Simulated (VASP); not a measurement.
## Converging a slab model of a single sheet of MgI2

Wanted: the error that each setting leaves in the work function or ionisation potential of a single sheet of MgI2.

Calculated with VASP 6.6.1; PBEsol; plane waves and PAW (I, Mg), in the first sound run; inputs show where later runs differ.

Report form: the programs' logs are mostly left out.

**1. Set-up**

The cell holds 3 atoms: 2 I and 1 Mg. Its edges and angles: a = 4.140 Å, b = 4.140 Å, c = 18.440 Å, α = 90.0°, β = 90.0°, γ = 120.0°. It derives from MgI2. 1 sheet cut from a layered arrangement of the crystal. Vacuum lies along c.

**2. The base run**

The base run sets the number that all others are held against.

INCAR reads:

```
SYSTEM = MgI2
PREC = Normal
ENCUT = 350
EDIFF = 1E-06
NELM = 120
ISMEAR = 0
SIGMA = 0.05
LREAL = .FALSE.
ALGO = Normal
GGA = PS
NBANDS = 14
LORBIT = 11
LWAVE = .FALSE.
LCHARG = .FALSE.
KPAR = 4
LASPH = .TRUE.
IDIPOL = 3
LDIPOL = .TRUE.
DIPOL = 0.5 0.5 0.5
LVHAR = .TRUE.
LVACPOTAV = .TRUE.
NEDOS = 1500
```

POSCAR reads:

```
MgI2
1.0
    4.1400000000      0.0000000000      0.0000000000
   -2.0700000000      3.5853451720      0.0000000000
    0.0000000000      0.0000000000     18.4400000000
I Mg
2 1
Direct
    0.3333333330      0.6666666670      0.5932754880
    0.6666666670      0.3333333330      0.4067245120
    0.0000000000      0.0000000000      0.5000000000
```

KPOINTS reads:

```
Automatic mesh
0
Gamma
9 9 1
0 0 0
```

PAW data sets: I and Mg (PBE family, release 64).

Started as:

```
mpirun -np 4 vasp_std
```

The job ended after 11 s (4 MPI ranks of Intel Xeon Platinum 8259CL at 2.50GHz (Skylake/Cascade Lake), shared host; peak memory 0.73 GiB; 43 s of CPU time).

The gap is read on the k-mesh alone, so it is an upper bound where the band edges lie off the mesh. The PAW data sets were made with PBE, which is usual practice but a small mismatch for other functionals.

This step gave:

| Item | Value |
| --- | --- |
| electronic cycles | 20 |
| electrons | 16 |
| free energy (TOTEN) | -8.385 eV |
| Fermi energy | -2.934 eV |
| metallic | no |
| dipole moment | 0, 0, 0 e·Å |
| vacuum levels | 3.2, 3.2 eV |
| ionisation potentials of the upper and lower face | 6.351, 6.351 eV |
| electron affinities of the upper and lower face | 2.779, 2.779 eV |
| highest filled level below the vacuum | 6.351 eV |
| gap on the k-mesh | 3.572 eV |
| least direct gap on the k-mesh | 3.911 eV |

Zero at the Fermi level. The planar average of the electrostatic potential by height:

height (Å), planar average of the electrostatic potential (eV) and a bar from the least value:
```
      0.0        6.1 ##############################
      0.5        6.1 ##############################
      1.0        6.1 ##############################
      1.5        6.1 ##############################
      2.0        6.1 ##############################
      2.5        6.1 ##############################
      3.0        6.1 ##############################
      3.5        6.1 ##############################
      4.0        6.1 ##############################
      4.5        6.1 ##############################
      5.0        6.1 ##############################
      5.5        6.0 ##############################
      6.0        5.5 #############################
      6.5        3.4 #########################
      7.0       -5.5 ##########
      7.5      -11.2 
      8.0       -6.8 ########
      8.5       -0.5 ###################
      9.0       -1.3 #################
      9.5       -1.1 #################
     10.0       -0.7 ##################
     10.5       -7.7 ######
     11.0      -11.1 
     11.5       -4.3 ############
     12.0        3.9 ##########################
     12.5        5.6 #############################
     13.0        6.0 ##############################
     13.5        6.1 ##############################
     14.0        6.1 ##############################
     14.5        6.1 ##############################
     15.0        6.1 ##############################
     15.5        6.1 ##############################
     16.0        6.1 ##############################
     16.5        6.1 ##############################
     17.0        6.1 ##############################
     17.5        6.1 ##############################
     18.0        6.1 ##############################
```

Density of states in the PAW spheres, an atom over height of the layer and energy from the Fermi level.

Ten even steps from '0' (0.00 states/eV) to '9' (1.98 states/eV), each cell a mean:
```
000
000
202
909
606
303
303
101
202
303
202
000
000
000
000
000
000
000
000
000
000
000
```
Columns: height of the layer (Å) from 7.5 to 10.9; rows upwards: energy from the Fermi level (eV) from -7.9 to 0.5.

Force by atom:

```csv
atom,x (eV/Å),y (eV/Å),z (eV/Å),size
I1,0.000,0.000,-0.266,0.266
I2,0.000,0.000,0.266,0.266
Mg3,0.000,0.000,0.000,0.000
```

The highest filled level lies 6.35 eV below the vacuum at the upper face.

The map of layer states is cut here 0.5 eV above the Fermi level, so it leaves out the states above that.

**3. Another mesh, mesh points along a 3, k-mesh 3×3×1**

The mesh decides how well the Fermi level or the band edge is found.

INCAR: that of step 2 with these lines changed.

```diff
@@ -14,3 +14,3 @@
 LCHARG = .FALSE.
-KPAR = 4
+NCORE = 4
 LASPH = .TRUE.
@@ -21,2 +21 @@
 LVACPOTAV = .TRUE.
-NEDOS = 1500
```

POSCAR is that of step 2.

KPOINTS reads:

```
Automatic mesh
0
Gamma
3 3 1
0 0 0
```

Started as:

```
mpirun -np 4 vasp_std
```

Wall time 5.8 s (4 MPI ranks); peak memory 0.47 GiB.

A gap read on the k-mesh alone can miss the band edges.

Numbers from this step:

```
electronic cycles                                 : 21
free energy (TOTEN)                               : -8.234 eV
Fermi energy                                      : -2.877 eV
vacuum levels                                     : 3.198, 3.198 eV
ionisation potentials of the upper and lower face : 6.314, 6.314 eV
electron affinities of the upper and lower face   : 2.421, 2.421 eV
highest filled level below the vacuum             : 6.314 eV
gap on the k-mesh                                 : 3.894 eV
least direct gap on the k-mesh                    : 3.894 eV
```

Force by atom:

```csv
atom,x (eV/Å),y (eV/Å),z (eV/Å),size
I1,0.000,0.000,-0.291,0.291
I2,0.000,0.000,0.291,0.291
Mg3,0.000,0.000,0.000,0.000
```

Against the base run its depth below the vacuum changes by -0.04 eV and the energy by +50.4 meV an atom.

**4. Another mesh, mesh points along a 6, k-mesh 6×6×1**

INCAR: that of step 3 with these lines changed.

```diff
@@ -14,3 +14,3 @@
 LCHARG = .FALSE.
-NCORE = 4
+KPAR = 4
 LASPH = .TRUE.
```

POSCAR is that of step 3.

KPOINTS reads:

```
Automatic mesh
0
Gamma
6 6 1
0 0 0
```

Started as:

```
mpirun -np 4 vasp_std
```

The job ended after 9.8 s (4 MPI ranks; peak memory 0.7 GiB).

Against the base run its depth below the vacuum changes by -0.00 eV and the energy by +0.4 meV an atom.

**5. Another mesh, mesh points along a 12, k-mesh 12×12×1**

INCAR is that of step 4.

POSCAR is that of step 4.

KPOINTS reads:

```
Automatic mesh
0
Gamma
12 12 1
0 0 0
```

Started as:

```
mpirun -np 4 vasp_std
```

Wall time 13 s (4 MPI ranks); peak memory 0.79 GiB; 51 s of CPU time.

Against the base run its depth below the vacuum changes by +0.00 eV and the energy by -0.0 meV an atom.

**6. The series together**

Times are for 4 MPI ranks of Intel Xeon Platinum 8259CL at 2.50GHz (Skylake/Cascade Lake), shared host. The series side by side:

```csv
no.,mesh points along a,highest filled level below the vacuum (eV),energy at zero smearing (eV),time,memory (GiB)
1,3,6.314,-8.234,5.8 s,0.47
2,6,6.351,-8.384,9.8 s,0.7
3,12,6.351,-8.385,13 s,0.79
```

**7. Another vacuum, vacuum width 5**

Too little vacuum lets the faces of neighbouring images overlap, and too much only costs plane waves.

INCAR is that of step 5.

POSCAR reads:

```
MgI2
1.0
    4.1400000000      0.0000000000      0.0000000000
   -2.0700000000      3.5853451720      0.0000000000
    0.0000000000      0.0000000000      8.4399999974
I Mg
2 1
Direct
    0.3333333330      0.6666666670      0.7037914691
    0.6666666670      0.3333333330      0.2962085309
    0.0000000000      0.0000000000      0.5000000000
```

KPOINTS reads:

```
Automatic mesh
0
Gamma
9 9 1
0 0 0
```

Started as:

```
mpirun -np 4 vasp_std
```

Elapsed: 4.8 s, on 4 MPI ranks; peak memory 0.53 GiB; 17 s of CPU time.

Numbers from this step:

- electronic cycles: 14
- free energy (TOTEN): -8.379 eV
- Fermi energy: 0.9064 eV
- gap on the k-mesh: 3.590 eV
- least direct gap on the k-mesh: 3.653 eV

Force by atom:

```csv
atom,x (eV/Å),y (eV/Å),z (eV/Å),size
I1,0.000,0.000,-0.270,0.270
I2,0.000,0.000,0.270,0.270
Mg3,0.000,0.000,0.000,0.000
```

The program found no flat vacuum in this gap and printed no vacuum level, so no level below the vacuum can be given.

**8. Another vacuum, vacuum width 8**

INCAR is that of step 7.

POSCAR reads:

```
MgI2
1.0
    4.1400000000      0.0000000000      0.0000000000
   -2.0700000000      3.5853451720      0.0000000000
    0.0000000000      0.0000000000     11.4399999974
I Mg
2 1
Direct
    0.3333333330      0.6666666670      0.6503496503
    0.6666666670      0.3333333330      0.3496503497
    0.0000000000      0.0000000000      0.5000000000
```

KPOINTS is that of step 7.

Started as:

```
mpirun -np 4 vasp_std
```

Run time: 5.4 s. Hardware: 4 MPI ranks; peak memory 0.59 GiB.

The program found no flat vacuum in this gap and printed no vacuum level, so no level below the vacuum can be given.

**9. Another vacuum, vacuum width 24**

INCAR is that of step 8.

POSCAR reads:

```
MgI2
1.0
    4.1400000000      0.0000000000      0.0000000000
   -2.0700000000      3.5853451720      0.0000000000
    0.0000000000      0.0000000000     27.4399999974
I Mg
2 1
Direct
    0.3333333330      0.6666666670      0.5626822157
    0.6666666670      0.3333333330      0.4373177843
    0.0000000000      0.0000000000      0.5000000000
```

KPOINTS is that of step 8.

Started as:

```
mpirun -np 4 vasp_std
```

Wall time 15 s (4 MPI ranks); peak memory 0.93 GiB.

Against the base run its depth below the vacuum changes by -0.00 eV and the energy by -0.1 meV an atom.

**10. Comparing the runs**

Times are for 4 MPI ranks of Intel Xeon Platinum 8259CL at 2.50GHz (Skylake/Cascade Lake), shared host. Results by setting:

```csv
no.,vacuum width,electronic cycles,free energy (TOTEN) (eV),pressure (GPa),VBM (eV),CBM (eV),time,memory (GiB)
1,5,14,-8.379,-0.7960,0.6426,4.233,4.8 s,0.53
2,8,12,-8.384,-0.6043,-1.197,2.376,5.4 s,0.59
3,24,22,-8.385,-0.2537,-4.201,-0.6289,15 s,0.93
```

**11. A lower cutoff, ENCUT 210**

A lower cutoff is cheaper, and the test is whether a potential difference survives it better than the total energy.

INCAR: that of step 9 with these lines changed.

```diff
@@ -2,3 +2,3 @@
 PREC = Normal
-ENCUT = 350
+ENCUT = 210
 EDIFF = 1E-06
```

POSCAR reads:

```
MgI2
1.0
    4.1400000000      0.0000000000      0.0000000000
   -2.0700000000      3.5853451720      0.0000000000
    0.0000000000      0.0000000000     18.4400000000
I Mg
2 1
Direct
    0.3333333330      0.6666666670      0.5932754880
    0.6666666670      0.3333333330      0.4067245120
    0.0000000000      0.0000000000      0.5000000000
```

KPOINTS is that of step 9.

Started as:

```
mpirun -np 4 vasp_std
```

Wall time 6 s (4 MPI ranks); peak memory 0.55 GiB.

Numbers from this step:

| Property | Result |
| --- | --- |
| electronic cycles | 21 |
| free energy (TOTEN) | -8.380 eV |
| Fermi energy | -2.873 eV |
| vacuum levels | 3.2, 3.2 eV |
| electron affinities of the upper and lower face | 2.777, 2.777 eV |
| gap on the k-mesh | 3.574 eV |
| least direct gap on the k-mesh | 3.912 eV |

Against the base run its depth below the vacuum changes by -0.00 eV and the energy by +1.6 meV an atom.

**12. A lower cutoff, ENCUT 280**

INCAR: that of step 11 with these lines changed.

```diff
@@ -2,3 +2,3 @@
 PREC = Normal
-ENCUT = 210
+ENCUT = 280
 EDIFF = 1E-06
```

POSCAR is that of step 11.

KPOINTS is that of step 11.

Started as:

```
mpirun -np 4 vasp_std
```

Elapsed: 8.4 s, on 4 MPI ranks; peak memory 0.66 GiB.

This step gave:

```
free energy (TOTEN)                             : -8.384 eV
Fermi energy                                    : -2.942 eV
electron affinities of the upper and lower face : 2.779, 2.779 eV
gap on the k-mesh                               : 3.572 eV
least direct gap on the k-mesh                  : 3.911 eV
```

Against the base run its depth below the vacuum changes by -0.00 eV and the energy by +0.2 meV an atom.

**13. Another smearing width, SIGMA 0.02**

The width trades sharpness at the Fermi level against the mesh needed.

INCAR: that of step 12 with these lines changed.

```diff
@@ -2,3 +2,3 @@
 PREC = Normal
-ENCUT = 280
+ENCUT = 350
 EDIFF = 1E-06
@@ -6,3 +6,3 @@
 ISMEAR = 0
-SIGMA = 0.05
+SIGMA = 0.02
 LREAL = .FALSE.
```

POSCAR is that of step 12.

KPOINTS is that of step 12.

Started as:

```
mpirun -np 4 vasp_std
```

It took 10 s on 4 MPI ranks; peak memory 0.73 GiB; 38 s of CPU time.

This step gave:

```yaml
electronic_cycles: 20
free_energy_toten: -8.385 eV
fermi_energy: -3.009 eV
```

Against the base run its depth below the vacuum changes by +0.00 eV and the energy by +0.0 meV an atom.

**14. Another smearing width, SIGMA 0.4**

INCAR: that of step 13 with these lines changed.

```diff
@@ -6,3 +6,3 @@
 ISMEAR = 0
-SIGMA = 0.02
+SIGMA = 0.4
 LREAL = .FALSE.
```

POSCAR is that of step 13.

KPOINTS is that of step 13.

Started as:

```
mpirun -np 4 vasp_std
```

It took 10 s on 4 MPI ranks; peak memory 0.73 GiB; 40 s of CPU time.

Numbers from this step:

| Quantity | Value |
| --- | --- |
| Fermi energy | -1.402 eV |

Against the base run its depth below the vacuum changes by +0.00 eV and the energy by +0.0 meV an atom.

**15. Another level, functional LDA, disp none**

This step: LDA; plane waves and PAW (I, Mg) (VASP 6.6.1).

Beside the numerical settings stands the choice of exchange and correlation.

INCAR: that of step 14 with these lines changed.

```diff
@@ -6,6 +6,6 @@
 ISMEAR = 0
-SIGMA = 0.4
+SIGMA = 0.05
 LREAL = .FALSE.
 ALGO = Normal
-GGA = PS
+GGA = CA
 NBANDS = 14
```

POSCAR is that of step 14.

KPOINTS is that of step 14.

Started as:

```
mpirun -np 4 vasp_std
```

Wall time 6.8 s (4 MPI ranks); peak memory 0.65 GiB; 25 s of CPU time.

The PAW data sets were made with PBE, though LDA sets exist; this is a small mismatch.

Numbers from this step:

```yaml
electronic_cycles: 21
free_energy_toten: -8.923 eV
fermi_energy: -3.034 eV
vacuum_levels: 3.216, 3.216 eV
ionisation_potentials_of_the_upper_and_lower_face: 6.525, 6.525 eV
electron_affinities_of_the_upper_and_lower_face: 3.061, 3.061 eV
highest_filled_level_below_the_vacuum: 6.525 eV
gap_on_the_k_mesh: 3.464 eV
least_direct_gap_on_the_k_mesh: 3.790 eV
```

Force by atom:

```csv
atom,x (eV/Å),y (eV/Å),z (eV/Å),size
I1,0.000,0.000,-0.401,0.401
I2,0.000,0.000,0.401,0.401
Mg3,0.000,0.000,0.000,0.000
```

Against the base run its depth below the vacuum changes by +0.17 eV.

**16. Another level, functional PBE, disp none**

This step: PBE; plane waves and PAW (I, Mg) (VASP 6.6.1).

INCAR: that of step 15 with these lines changed.

```diff
@@ -9,3 +9,3 @@
 ALGO = Normal
-GGA = CA
+GGA = PE
 NBANDS = 14
```

POSCAR is that of step 15.

KPOINTS is that of step 15.

Started as:

```
mpirun -np 4 vasp_std
```

Wall time 9.2 s (4 MPI ranks); peak memory 0.74 GiB; 35 s of CPU time.

Against the base run its depth below the vacuum changes by -0.03 eV.

(Continued in part 2 of 2.)

[Lines on the potential files, build, host, timing and source positions are cut from VASP's logs without a mark.]

[Logs are printed without paths, hosts, clocks, repeated set-up lines and the standing remarks that a program may print on its own settings, such as how far it seeks lower states.]

[Hosts, paths, dates, database ids (printed as entryN), source tags and the programs' standing remarks are cut or masked in the printed files.]

[Runs that stopped without an error message from VASP are left out.]

[In band tables of VASP the shares of atoms and orbitals are scaled to a sum of 1 inside the atoms' spheres.]
